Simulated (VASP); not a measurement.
# BiBrO (P1) in VASP: single point with PBEsol

Aim: the single point of BiBrO with PBEsol.

Everything below comes from runs of VASP 6.6.1. Logs are shortened: lines on timing, memory, paths and dates and some standing lists are left out, and cuts for length are marked.

**1. The cell of the first run**

The typed cell holds 18 atoms: a = 5.544 Å, b = 8.110 Å, c = 8.765 Å, α = 90.00°, β = 108.43°, γ = 90.00°.

**2. Single point, PBEsol**

Contents of INCAR:

```
ALGO = Normal
EDIFF = 1E-6
ENCUT = 520
GGA = PS
GGA_COMPAT = F
ISIF = 2
ISMEAR = -1
ISYM = -1
LASPH = T
LCHARG = F
LREAL = Auto
LWAVE = F
NBANDS = 99
NELM = 120
PREC = Accurate
SIGMA = 0.02
```

Contents of KPOINTS:

```
explicit points
2
Reciprocal
  0.25000000   0.00000000   0.25000000 2
  0.25000000   0.00000000   0.75000000 2
```

Contents of POSCAR:

```
BiBrO
1.0
   -3.9200000000     -3.9200000000      0.0000000000
    0.0000000000      0.0000000000      8.1100000000
   -3.9200000000      7.8400000000      0.0000000000
Bi Br O
6 6 6
Direct
    0.4971043367      0.1568011097      0.5011497449
    0.1731664116      0.1489344020      0.8280256803
    0.8470052721      0.1657191122      0.1761021259
    0.3260392007      0.8449038224      0.1690044218
   -0.0121843537      0.8378696671      0.4956175170
    0.6846770408      0.8448292232      0.8331987245
    0.5357741497      0.6594119605      0.4882079932
    0.1775731293      0.6553331689      0.8357934524
    0.8688492347      0.6381980271      0.1713405612
    0.3605411565      0.3528398274      0.1864460884
    0.0113988095      0.3556519112      0.5084200680
    0.6602917517      0.3380344020      0.8251085034
    0.6898769558      0.0001891492      0.3277860544
    0.3440164966     -0.0033895191      0.6563110544
    0.0063471088     -0.0017794081      0.0023704932
    0.1881484694      0.0064965475      0.3248984694
    0.8664489796     -0.0061622688      0.6701112245
    0.5084948980      0.0007435265     -0.0059436224
```

Potentials or basis: VASP PAW PBE potentials, release 64 (Bi_d, Br, O).

Started as:

```
$ cat potpaw_PBE.64/Bi_d/POTCAR potpaw_PBE.64/Br/POTCAR potpaw_PBE.64/O/POTCAR > POTCAR
$ mpirun -np 1 vasp_std > vasp.out
```

OUTCAR:

```text
EDIFF = 1E-6
   ENCUT = 520
   GGA = PS
   ISIF = 2
   ISMEAR = -1
   ISYM = -1
   LASPH = T
   LREAL = Auto
   NELM = 120
   PREC = Accurate

 ion  position               nearest neighbor table
   1  0.497  0.157  0.501-  14 2.23  16 2.27  13 2.47  17 2.49  10 3.06  12 3.07  11 3.16  11 3.26
                             4 3.75   6 3.75   5 3.77   5 3.82   3 3.82   2 3.83   3 3.92
   2  0.173  0.149  0.828-  17 2.21  18 2.30  15 2.36  14 2.36  12 3.11  11 3.14  12 3.22   6 3.67
                             5 3.74   6 3.75   4 3.76   1 3.83
   3  0.847  0.166  0.176-  13 2.25  16 2.32  15 2.41  18 2.44  10 3.12  11 3.16  10 3.20  12 3.24
                             4 3.73   5 3.76   1 3.82   6 3.86   4 3.87   1 3.92
   4  0.326  0.845  0.169-  16 2.20  15 2.28  13 2.41  18 2.44   9 3.04   7 3.06   8 3.17   3 3.73
                             1 3.75   2 3.76   6 3.83   3 3.87   5 3.88   5 3.89
   5  0.988  0.838  0.496-  17 2.25  13 2.26  14 2.40  16 2.53   7 2.88   9 3.15   8 3.19   2 3.74
                             3 3.76   1 3.77   1 3.82   6 3.84   4 3.88   4 3.89
   6  0.685  0.845  0.833-  15 2.29  18 2.33  17 2.33  14 2.37   8 3.13   8 3.21   7 3.24   9 3.27
                             2 3.67   1 3.75   2 3.75   4 3.83   5 3.84   3 3.86
   7  0.536  0.659  0.488-   5 2.88   4 3.06   6 3.24
   8  0.178  0.655  0.836-   6 3.13   4 3.17   5 3.19   6 3.21
   9  0.869  0.638  0.171-   4 3.04   5 3.15   6 3.27
  10  0.361  0.353  0.186-   1 3.06   3 3.12   3 3.20
  11  0.011  0.356  0.508-   2 3.14   1 3.16   3 3.16   1 3.26
  12  0.660  0.338  0.825-   1 3.07   2 3.11   2 3.22   3 3.24
  13  0.690  0.000  0.328-   3 2.25   5 2.26   4 2.41   1 2.47
  14  0.344  0.997  0.656-   1 2.23   2 2.36   6 2.37   5 2.40
  15  0.006  0.998  0.002-   4 2.28   6 2.29   2 2.36   3 2.41
  16  0.188  0.006  0.325-   4 2.20   1 2.27   3 2.32   5 2.53
  17  0.866  0.994  0.670-   2 2.21   5 2.25   6 2.33   1 2.49
  18  0.508  0.001  0.994-   2 2.30   6 2.33   4 2.44   3 2.44

IMPORTANT INFORMATION: All symmetrisations will be switched off!
NOSYMM: (Re-)initialisation of all symmetry stuff for point group C_1.

----------------------------------------------------------------------------------------

                                     Primitive cell

  volume of cell :     373.8645

  direct lattice vectors                    reciprocal lattice vectors
    -3.920000000 -3.920000000  0.000000000    -0.170068027 -0.085034014  0.000000000
     0.000000000  0.000000000  8.110000000     0.000000000  0.000000000  0.123304562
    -3.920000000  7.840000000  0.000000000    -0.085034014  0.085034014  0.000000000

  length of vectors
     5.543717165  8.110000000  8.765386472     0.190141835  0.123304562  0.120256255

  position of ions in fractional coordinates (direct lattice)
     0.497104337  0.156801110  0.501149745
     0.173166412  0.148934402  0.828025680
[... 87 lines left out ...]
     AMIX     =   0.40;   BMIX     =  1.00
     AMIX_MAG =   1.60;   BMIX_MAG =  1.00
  volume/ion in A,a.u.               =      20.77       140.16
  Fermi-wavevector in a.u.,A,eV,Ry     =   1.253930  2.369583 21.392979  1.572340
  Thomas-Fermi vector in A             =   2.387759
   LORBIT       =      0    0 simple, 1 ext, 2 COOP (PROOUT), +10 PAW based schemes
   GGA     = PS    functional components
   LHFCALC =     F    Hartree Fock is set to
   AEXX    =    0.0000 exact exchange contribution
   IVDW    =     0    specifies the selected vdW correction
   LEPSILON=     F    determine dielectric tensor
   LRPA    =     F    only Hartree local field effects (RPA)
 non-spin polarized calculation
  energy-cutoff  :      520.00
  volume of cell :      373.86
 maximum number of plane-waves:     10052
 NGX is ok and might be reduce to    42
   NGX = 21   NGY = 31   NGZ = 33

 number of electron     167.9999993 magnetization

 Free energy of the ion-electron system (eV)
  ---------------------------------------------------
  ext. energy  EPLUGINS =         0.00000000
  ---------------------------------------------------
  free energy    TOTEN  =       -89.13276899 eV

  energy without entropy =      -89.13276899  energy(sigma->0) =      -89.13276899

 E-fermi :   4.4265     XC(G=0): -10.2251

 val. band max:        3.9591876241   @ k =   0.2500   0.0000   0.2500
 cond. band min:       7.4149286670   @ k =   0.2500   0.0000   0.7500
 fundamental gap:      3.4557410429
 Fermi energy:         4.4265058732

 k-point     1 :       0.2500    0.0000    0.2500
  band No.  band energies     occupation
      1     -18.0647      2.00000
      2     -18.0558      2.00000
      3     -18.0285      2.00000
      4     -17.9605      2.00000
      5     -17.9366      2.00000
      6     -17.8985      2.00000
[... 88 lines left out ...]
     95       9.0224      0.00000
     96       9.2318      0.00000

 k-point     2 :       0.2500    0.0000    0.7500
  band No.  band energies     occupation
      1     -18.0668      2.00000
      2     -18.0504      2.00000
      3     -18.0209      2.00000
      4     -17.9731      2.00000
      5     -17.9468      2.00000
      6     -17.8978      2.00000
[... 88 lines left out ...]
     95       9.0017      0.00000
     96       9.1889      0.00000
 [bands above 96 left out]

------------------------ aborting loop because EDIFF is reached ----------------------------------------

  FORCE on cell =-STRESS in cart. coord.  units (eV):
  Direction    XX          YY          ZZ          XY          YZ          ZX
  --------------------------------------------------------------------------------------
  -------------------------------------------------------------------------------------
  Total       -0.3295873     -0.7520639     -1.8750952     -0.6506516     -1.2371429     -0.4849476
  in kB       -1.4124294     -3.2229317     -8.0356248     -2.7883341     -5.3017129     -2.0782182
  external PRESSURE =      -4.2236619 kB  Pullay stress =       0.0000000 kB

 VOLUME and BASIS-vectors are now :
 -----------------------------------------------------------------------------
  energy-cutoff  :      520.00
  volume of cell :      373.86
      direct lattice vectors                 reciprocal lattice vectors
    -3.920000000 -3.920000000  0.000000000    -0.170068027 -0.085034014  0.000000000
     0.000000000  0.000000000  8.110000000     0.000000000  0.000000000  0.123304562
    -3.920000000  7.840000000  0.000000000    -0.085034014  0.085034014  0.000000000

 POSITION                                       TOTAL-FORCE (eV/Angst)
 -----------------------------------------------------------------------------------
     -3.91316      1.98037      1.27166        -0.187611     -0.295357     -0.063922
     -3.92467      5.81291      1.20786        -0.737657      0.014803      0.033183
     -4.01058     -1.93962      1.34398         0.546043     -0.359857     -0.509625
     -1.94057      0.04692      6.85217        -0.054345     -1.003363      0.082344
     -5.81506      0.01340      6.79512        -0.513732     -0.540979      0.183505
     -5.95007      3.84834      6.85157         0.092494      0.598674      0.211383
[... 10 lines left out ...]
     -6.02332      1.85719      8.06002         0.873693      0.279527     -0.053435
     -5.89000      5.80010      0.00603        -0.136221      0.156671      0.030664
 -----------------------------------------------------------------------------------
    total drift:                               -0.008025     -0.006067      0.004275

  FREE ENERGIE OF THE ION-ELECTRON SYSTEM (eV)
  ---------------------------------------------------
  free  energy   TOTEN  =       -89.1327689913 eV

  energy  without entropy=      -89.1327689913  energy(sigma->0) =      -89.13276899
```

stdout:

```text
POSCAR found type information on POSCAR BiBrO
 POSCAR found :  3 types and      18 ions
 scaLAPACK will be used
 -----------------------------------------------------------------------------
|                                                                             |
|                                                                             |
|     You enforced a specific xc type in the INCAR file but a different       |
|     I HOPE YOU KNOW WHAT YOU ARE DOING!                                     |
|                                                                             |
 -----------------------------------------------------------------------------

 LDA part: xc-table for (Slater+PW92), standard interpolation
 POSCAR, INCAR and KPOINTS ok, starting setup
 FFT: planning ... GRIDC
 FFT: planning ... GRID_SOFT
 FFT: planning ... GRID
 WAVECAR not read
 entering main loop
```

Wall time 1.7 min (1 thread of Intel Xeon 6975P-C (Granite Rapids), shared host); peak memory 0.42 GiB.

What came out:

| Property | Result |
| --- | --- |
| Free energy | -89.1328 eV |
| Pressure | -0.4 GPa |
| Largest force | 1.008 eV/Å |
| Band gap on the k mesh | 3.46 eV (least direct gap 3.58 eV) |

Forces on the atoms (eV/Å):
```
Bi  -0.188 -0.295 -0.064
Bi  -0.738  0.015  0.033
Bi   0.546 -0.360 -0.510
Bi  -0.054 -1.003  0.082
Bi  -0.514 -0.541  0.184
Bi   0.092  0.599  0.211
Br   0.062  0.543 -0.029
Br   0.029 -0.098  0.047
Br   0.251 -0.028  0.400
Br   0.250 -0.281 -0.258
Br  -0.090 -0.309 -0.394
Br  -0.239 -0.036  0.066
O   -0.116  0.451  0.028
O   -0.270  0.301  0.002
O    0.136 -0.047  0.155
O    0.105  0.654  0.067
O    0.874  0.280 -0.053
O   -0.136  0.157  0.031
```

Levels at points of the mesh, in eV from the valence-band top:
| k point | band 81 | band 82 | band 83 | band 84 | band 85 | band 86 | band 87 | band 88 |
| --- | --- | --- | --- | --- | --- | --- | --- | --- |
| (0.25, 0.00, 0.25) | -0.23 | -0.18 | -0.03 | 0.00 | 3.60 | 3.79 | 3.90 | 3.99 |

Caveat: the atoms stand as in a frame of molecular dynamics; the PAW data sets were made with another functional, which shifts forces and pressure a little; spin-orbit coupling is left out, which moves the levels of the heavy elements; a shifted mesh leaves out Γ, where band edges can lie. A k mesh can miss the band edges.
